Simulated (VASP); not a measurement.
**ZrO2: the band gap, functional by functional**

Aim: the gap of ZrO2 on one structure at many levels of theory. The starting structure is a measured crystal structure from the Crystallography Open Database. The atoms were first relaxed with LDA in that cell, in a run that isn't shown, and the relaxed structure is the one below. Meshes and data sets differ where the inputs say so.

Method: Kohn-Sham DFT with plane waves and PAW; LDA, PBE, r2SCAN, TB-mBJ, LDA + spin-orbit coupling, r2SCAN + spin-orbit coupling, TB-mBJ + spin-orbit coupling and HSE06, in VASP 6.6.1.

### 1. The structure

It takes space group P4_2/nmc (No. 137, tetragonal). Conventional cell: a = 3.612 Å, b = 3.612 Å, c = 5.212 Å, α = 90.00°, β = 90.00°, γ = 90.00°. Nearest to Zr lie 8 O at 2.08 to 2.40 Å. Nearest to O lie 4 Zr at 2.08 to 2.40 Å. Farther neighbours and most contacts between anions are not listed.

Structure file:

```xyz
6
Lattice="3.6120 0.0000 0.0000 0.0000 3.6120 0.0000 0.0000 0.0000 5.2120" Properties=species:S:1:pos:R:3 pbc="T T T"
Zr    1.8060    1.8060    2.6060
Zr    0.0000    0.0000    0.0000
O     1.8060    0.0000    4.1843
O     1.8060    0.0000    1.5783
O     0.0000    1.8060    3.6337
O     0.0000    1.8060    1.0277
```

### 2. Bands with LDA

LDA, the lowest rung, knows the local density alone.

INCAR

```
SYSTEM = ZrO2
PREC = Accurate
ENCUT = 460
EDIFF = 1E-06
NELM = 100
ISMEAR = 0
SIGMA = 0.03
LREAL = .FALSE.
ALGO = Normal
GGA = CA
NBANDS = 40
LASPH = .TRUE.
LORBIT = 11
LWAVE = .FALSE.
LCHARG = .FALSE.
KPAR = 8
```

POSCAR

```
ZrO2
1.0
    3.6120000000      0.0000000000      0.0000000000
    0.0000000000      3.6120000000      0.0000000000
    0.0000000000      0.0000000000      5.2120000000
Zr O
2 4
Direct
    0.5000000000      0.5000000000      0.5000000000
    0.0000000000      0.0000000000      0.0000000000
    0.5000000000      0.0000000000      0.8028184351
    0.5000000000      0.0000000000      0.3028184351
    0.0000000000      0.5000000000      0.6971815649
    0.0000000000      0.5000000000      0.1971815649
```

KPOINTS

```
Automatic mesh
0
Gamma
6 6 4
0 0 0
```

KPOINTS_OPT

```
Line mode
8
Line-mode
Reciprocal
  0.00000000   0.00000000   0.00000000 GAMMA
  0.00000000   0.50000000   0.00000000 X

  0.00000000   0.50000000   0.00000000 X
  0.50000000   0.50000000   0.00000000 M

  0.50000000   0.50000000   0.00000000 M
  0.00000000   0.00000000   0.00000000 GAMMA

  0.00000000   0.00000000   0.00000000 GAMMA
  0.00000000   0.00000000   0.50000000 Z

  0.00000000   0.00000000   0.50000000 Z
  0.00000000   0.50000000   0.50000000 R

  0.00000000   0.50000000   0.50000000 R
  0.50000000   0.50000000   0.50000000 A

  0.50000000   0.50000000   0.50000000 A
  0.00000000   0.00000000   0.50000000 Z

  0.00000000   0.50000000   0.00000000 X
  0.00000000   0.50000000   0.50000000 R

  0.50000000   0.50000000   0.00000000 M
  0.50000000   0.50000000   0.50000000 A
```

Potentials, in the order of the species: Zr_sv and O (LDA family, release 64).

On the command line:

```sh
$ mpirun -np 8 vasp_std
```

Log:

```text
[banner, memory and clock lines left out]
running    8 mpi-ranks, on    1 nodes
 distrk:  each k-point on    1 cores,    8 groups
 distr:  one band on    1 cores,    1 groups

 POSCAR found type information on POSCAR ZrO
 POSCAR found :  2 types and       6 ions
|                                                                             |
|           W    W    AA    RRRRR   N    N  II  N    N   GGGG   !!!           |
|           W    W   A  A   R    R  NN   N  II  NN   N  G    G  !!!           |
|           W    W  A    A  R    R  N N  N  II  N N  N  G       !!!           |
|           W WW W  AAAAAA  RRRRR   N  N N  II  N  N N  G  GGG   !            |
|           WW  WW  A    A  R   R   N   NN  II  N   NN  G    G                |
|           W    W  A    A  R    R  N    N  II  N    N   GGGG   !!!           |
|                                                                             |
|     For optimal performance we recommend to set                             |
|       NCORE = 2 up to number-of-cores-per-socket                            |
|     NCORE specifies how many cores store one orbital (NPAR=cpu/NCORE).      |
|     This setting can greatly improve the performance of VASP for DFT.       |
|     The default, NCORE=1 might be grossly inefficient on modern             |
|     multi-core architectures or massively parallel machines. Do your        |
|     Unfortunately you need to use the default for GW and RPA                |
|     calculations (for HF NCORE is supported but not extensively tested      |
|     yet).                                                                   |
|                                                                             |

 LDA part: xc-table for (Slater(with rela. corr.)+CA(PZ))
 , standard interpolation
 POSCAR, INCAR and KPOINTS ok, starting setup
 FFT: planning ... GRIDC
 FFT: planning ... GRID_SOFT
 FFT: planning ... GRID
 WAVECAR not read
 entering main loop
       N       E                     dE             d eps       ncg     rms          rms(c)
DAV:   1     0.357009235523E+03    0.35701E+03   -0.24586E+04  2400   0.112E+03
DAV:   2    -0.498510719020E+02   -0.40686E+03   -0.38496E+03  2784   0.335E+02
DAV:   3    -0.736718452939E+02   -0.23821E+02   -0.23570E+02  3504   0.748E+01
DAV:   4    -0.746823218990E+02   -0.10105E+01   -0.10072E+01  3264   0.122E+01
DAV:   5    -0.746941107734E+02   -0.11789E-01   -0.11788E-01  3104   0.133E+00    0.365E+01
DAV:   6    -0.631082275419E+02    0.11586E+02   -0.27118E+01  2800   0.368E+01    0.121E+01
DAV:   7    -0.628907996653E+02    0.21743E+00   -0.23570E+00  2888   0.837E+00    0.109E+01
DAV:   8    -0.629309636472E+02   -0.40164E-01   -0.13981E+00  2760   0.727E+00    0.100E+01
DAV:   9    -0.627509847609E+02    0.17998E+00   -0.42304E-01  2680   0.393E+00    0.440E-01
DAV:  10    -0.627519177685E+02   -0.93301E-03   -0.15191E-02  2864   0.821E-01    0.892E-01
DAV:  11    -0.627506951027E+02    0.12227E-02   -0.35180E-03  2744   0.417E-01    0.756E-02
DAV:  12    -0.627506876588E+02    0.74440E-05   -0.10024E-04  2936   0.538E-02    0.359E-02
DAV:  13    -0.627506893394E+02   -0.16807E-05   -0.88642E-06  3120   0.164E-02    0.369E-03
DAV:  14    -0.627506892834E+02    0.55990E-07   -0.10151E-06  1944   0.649E-03
   1 F= -.62750689E+02 E0= -.62750689E+02  d E =-.986086E-38
 Start KPOINTS_OPT (optional k-point list driver)
k-point batch [1-30\72]
       N       E                     dE             ncg
DAV:   1     0.111764634145E+04   -0.24751E+05     2400
DAV:   2    -0.108262602867E+05   -0.11944E+05     2744
DAV:   3    -0.115483811350E+05   -0.72212E+03     3776
DAV:   4    -0.115775089320E+05   -0.29128E+02     3144
DAV:   5    -0.115779944094E+05   -0.48548E+00     3168
DAV:   6    -0.115779975294E+05   -0.31200E-02     2984
DAV:   7    -0.115779975795E+05   -0.50082E-04     3032
DAV:   8    -0.115779975806E+05   -0.10798E-05     1888
DAV:   9    -0.115779975807E+05   -0.86511E-07     1784
[...]
k-point batch [61-72\72]
       N       E                     dE             ncg
DAV:   1     0.257365084279E+05   -0.19548E+05      960
DAV:   2     0.210308421892E+05   -0.47057E+04     1104
DAV:   3     0.207447406757E+05   -0.28610E+03     1456
DAV:   4     0.207329370147E+05   -0.11804E+02     1336
DAV:   5     0.207327272843E+05   -0.20973E+00     1192
DAV:   6     0.207327259676E+05   -0.13167E-02     1184
DAV:   7     0.207327259374E+05   -0.30241E-04     1168
DAV:   8     0.207327259366E+05   -0.71911E-06      848
```

It took 21 s on 8 MPI ranks of Intel Xeon Platinum 8259CL at 2.50GHz (Skylake/Cascade Lake), shared host; peak memory 1.8 GiB.

Lines that name or quote the potential files are left out of all logs, and their timing lines are given in words.

OUTCAR, selected parts (step 2):

```text
ion  position               nearest neighbor table
   1  0.500  0.500  0.500-   4 2.08   5 2.08   4 2.08   5 2.08   3 2.40   3 2.40   6 2.40   6 2.40
                             2 3.65   2 3.65   2 3.65   2 3.65   2 3.65   2 3.65   2 3.65   2 3.65
   2  0.000  0.000  0.000-   3 2.08   6 2.08   6 2.08   3 2.08   5 2.40   5 2.40   4 2.40   4 2.40
                             1 3.65   1 3.65   1 3.65   1 3.65   1 3.65   1 3.65   1 3.65   1 3.65
   3  0.500  0.000  0.803-   2 2.08   2 2.08   1 2.40   1 2.40
   4  0.500  0.000  0.303-   1 2.08   1 2.08   2 2.40   2 2.40
   5  0.000  0.500  0.697-   1 2.08   1 2.08   2 2.40   2 2.40
   6  0.000  0.500  0.197-   2 2.08   2 2.08   1 2.40   1 2.40

  LATTYP: Found a simple tetragonal cell.
 ALAT       =     3.6120000000
 C/A-ratio  =     1.4429678848

 Subroutine GETGRP returns: Found 16 space group operations
 (whereof  8 operations were pure point group operations)

The static configuration has the point symmetry D_2d.
 The point group associated with its full space group is D_4h.

 Found     30 irreducible k-points:

   k-points           NKPTS =     30   k-points in BZ     NKDIM =     30   number of bands    NBANDS=     40

   dimension x,y,z NGX =    28 NGY =   28 NGZ =   36
   dimension x,y,z NGXF=    56 NGYF=   56 NGZF=   72

   ENCUT  =  460.0 eV  33.81 Ry    5.81 a.u.   6.32  6.32  9.11*2*pi/ulx,y,z

   NELECT =      48.0000    total number of electrons

 k-points in reciprocal lattice and weights: Automatic mesh
   0.00000000  0.00000000  0.00000000       0.007
   0.16666667  0.00000000  0.00000000       0.028
   0.33333333  0.00000000  0.00000000       0.028
   0.50000000  0.00000000  0.00000000       0.014
   0.16666667  0.16666667  0.00000000       0.028
   0.33333333  0.16666667  0.00000000       0.056
   0.50000000  0.16666667  0.00000000       0.028
   0.33333333  0.33333333  0.00000000       0.028
   0.50000000  0.33333333  0.00000000       0.028
[...]
0.50000000  0.33333333  0.50000000       0.028
   0.50000000  0.50000000  0.50000000       0.007

 average (electrostatic) potential at core
       1 -76.0055       2 -76.0055       3 -68.2199       4 -68.2199       5 -68.2199
       6 -68.2199

 E-fermi :   6.2549

 k-point     1 :       0.0000    0.0000    0.0000
  band No.  band energies     occupation
    ...
     20       4.6536      2.00000
     21       5.2597      2.00000
     22       5.8400      2.00000
     23       5.8400      2.00000
     24       5.8737      2.00000
     25       9.8690      0.00000
     26      10.3911      0.00000
     27      11.1162      0.00000
     28      11.1995      0.00000
     29      12.5875      0.00000
    ...

 k-point     2 :       0.1667    0.0000    0.0000
  band No.  band energies     occupation
    ...
     20       4.5235      2.00000
     21       5.2416      2.00000
     22       5.3413      2.00000
     23       5.7378      2.00000
     24       5.9323      2.00000
     25      10.3236      0.00000
     26      10.5419      0.00000
     27      11.0203      0.00000
     28      11.1521      0.00000
     29      12.7418      0.00000
    ...

 k-point     3 :       0.3333    0.0000    0.0000
  band No.  band energies     occupation
    ...
     20       4.0128      2.00000
     21       4.4774      2.00000
     22       5.1243      2.00000
     23       5.7284      2.00000
     24       5.9746      2.00000
     25      10.4588      0.00000
     26      10.5704      0.00000
     27      10.9920      0.00000
     28      11.2408      0.00000
     29      12.5020      0.00000
    ...

  Total       -4.2801411     -4.2801411     -3.5469282      0.0000000      0.0000000     -0.0000000
  in kB     -100.8483446   -100.8483446    -83.5724418      0.0000000      0.0000000     -0.0000000
  external PRESSURE =     -95.0897103 kB  Pullay stress =       0.0000000 kB

  energy-cutoff  :      460.00
  volume of cell :       68.00
      direct lattice vectors                 reciprocal lattice vectors
     3.612000000  0.000000000  0.000000000     0.276854928  0.000000000  0.000000000
     0.000000000  3.612000000  0.000000000     0.000000000  0.276854928  0.000000000
     0.000000000  0.000000000  5.212000000     0.000000000  0.000000000  0.191864927

 POSITION                                       TOTAL-FORCE (eV/Angst)
 -----------------------------------------------------------------------------------
      1.80600      1.80600      2.60600         0.000000      0.000000     -0.000000
      0.00000      0.00000      0.00000         0.000000      0.000000     -0.000000
      1.80600      0.00000      4.18429         0.000000      0.000000     -0.003494
      1.80600      0.00000      1.57829         0.000000      0.000000     -0.003494
      0.00000      1.80600      3.63371         0.000000      0.000000      0.003494
      0.00000      1.80600      1.02771        -0.000000     -0.000000      0.003494
 -----------------------------------------------------------------------------------
    total drift:                                0.000000      0.000000      0.000000

  FREE ENERGIE OF THE ION-ELECTRON SYSTEM (eV)
  ---------------------------------------------------
  free  energy   TOTEN  =       -62.7506892834 eV

  energy  without entropy=      -62.7506892834  energy(sigma->0) =      -62.75068928

 total charge
# of ion       s       p       d       tot
------------------------------------------
    1        2.181   6.049   1.395   9.624
    2        2.181   6.049   1.395   9.624
    3        1.561   3.510   0.000   5.070
    4        1.561   3.510   0.000   5.070
    5        1.561   3.510   0.000   5.070
    6        1.561   3.510   0.000   5.070
--------------------------------------------------
tot         10.605  26.136   2.789  39.531

[... 3 further parts left out ...]
```

At this level the cell is under a tension of 9.5 GPa, so at these settings it is away from equilibrium.

LDA gives a least gap of 3.859 eV, and a least direct gap of 3.995 eV.

### 3. Bands with PBE

PBE, the usual starting point, adds the gradient of the density.

INCAR, as its differences from that of step 2:

```diff
@@ -9,3 +9,3 @@
 ALGO = Normal
-GGA = CA
+GGA = PE
 NBANDS = 40
```

POSCAR is that of step 2.

KPOINTS is that of step 2.

KPOINTS_OPT is that of step 2.

Potentials, in the order of the species: Zr_sv and O (PBE family, release 64).

On the command line:

```sh
$ mpirun -np 8 vasp_std
```

Log:

```text
[banner, memory and clock lines left out]
running    8 mpi-ranks, on    1 nodes
[...]
[... a notice as in an earlier step ...]

 LDA part: xc-table for (Slater+PW92), standard interpolation
 POSCAR, INCAR and KPOINTS ok, starting setup
[...]
entering main loop
       N       E                     dE             d eps       ncg     rms          rms(c)
DAV:   1     0.364643879590E+03    0.36464E+03   -0.24700E+04  2400   0.112E+03
DAV:   2    -0.444823877735E+02   -0.40913E+03   -0.38697E+03  2784   0.335E+02
DAV:   3    -0.685066516081E+02   -0.24024E+02   -0.23772E+02  3504   0.750E+01
DAV:   4    -0.695433706053E+02   -0.10367E+01   -0.10335E+01  3264   0.123E+01
[...]
DAV:  12    -0.573406526041E+02   -0.15962E-04   -0.10668E-04  2904   0.596E-02    0.348E-02
DAV:  13    -0.573406764711E+02   -0.23867E-04   -0.50096E-05  2888   0.390E-02    0.107E-02
DAV:  14    -0.573406768461E+02   -0.37501E-06   -0.14699E-06  2232   0.104E-02
   1 F= -.57340677E+02 E0= -.57340677E+02  d E =-.444485E-54
 Start KPOINTS_OPT (optional k-point list driver)
k-point batch [1-30\72]
       N       E                     dE             ncg
DAV:   1     0.143100689987E+04   -0.24438E+05     2400
DAV:   2    -0.105747112237E+05   -0.12006E+05     2760
DAV:   3    -0.112990465943E+05   -0.72434E+03     3760
DAV:   4    -0.113294874070E+05   -0.30441E+02     3184
DAV:   5    -0.113300353399E+05   -0.54793E+00     3128
DAV:   6    -0.113300401449E+05   -0.48050E-02     2992
DAV:   7    -0.113300402480E+05   -0.10313E-03     3000
DAV:   8    -0.113300402516E+05   -0.35408E-05     1896
DAV:   9    -0.113300402518E+05   -0.20810E-06     1824
[...]
k-point batch [61-72\72]
       N       E                     dE             ncg
DAV:   1     0.258619245599E+05   -0.19422E+05      960
DAV:   2     0.211324253886E+05   -0.47295E+04     1104
DAV:   3     0.208448286811E+05   -0.28760E+03     1456
DAV:   4     0.208327724261E+05   -0.12056E+02     1336
DAV:   5     0.208325426111E+05   -0.22982E+00     1192
DAV:   6     0.208325412125E+05   -0.13986E-02     1192
DAV:   7     0.208325411813E+05   -0.31219E-04     1176
DAV:   8     0.208325411806E+05   -0.73909E-06      840
```

Wall time 23 s (8 MPI ranks); peak memory 1.9 GiB; 2.6 min of CPU time.

From OUTCAR (step 3):

```text
  Total        0.8077857      0.8077857      1.5530335      0.0000000      0.0000000      0.0000000
  in kB       19.0329816     19.0329816     36.5924522      0.0000000      0.0000000      0.0000000
  external PRESSURE =      24.8861384 kB  Pullay stress =       0.0000000 kB

 POSITION                                       TOTAL-FORCE (eV/Angst)
 -----------------------------------------------------------------------------------
      1.80600      1.80600      2.60600         0.000000      0.000000      0.000000
      0.00000      0.00000      0.00000        -0.000000      0.000000      0.000000
      1.80600      0.00000      4.18429         0.000000      0.000000     -0.033310
      1.80600      0.00000      1.57829         0.000000      0.000000     -0.033310
      0.00000      1.80600      3.63371         0.000000      0.000000      0.033310
      0.00000      1.80600      1.02771         0.000000     -0.000000      0.033310
 -----------------------------------------------------------------------------------
    total drift:                                0.000000      0.000000      0.000000

  FREE ENERGIE OF THE ION-ELECTRON SYSTEM (eV)
  ---------------------------------------------------
  free  energy   TOTEN  =       -57.3406768461 eV

  energy  without entropy=      -57.3406768461  energy(sigma->0) =      -57.34067685

[... 2 parts as in an earlier step ...]

[... 1 further part left out ...]
[key lines of the parts left out:]
E-fermi :   6.5954
```

PBE gives a least gap of 3.976 eV, and a least direct gap of 4.113 eV. The least gap is +0.117 eV from that of LDA.

(Continued in part 2 of 3.)

[Lines on the potential files, build, host, timing and source positions are cut from VASP's logs without a mark.]

[Logs are printed without paths, hosts, clocks, repeated set-up lines and the standing remarks that a program may print on its own settings, such as how far it seeks lower states.]

[Hosts, paths, dates, database ids (printed as entryN), source tags and the programs' standing remarks are cut or masked in the printed files.]
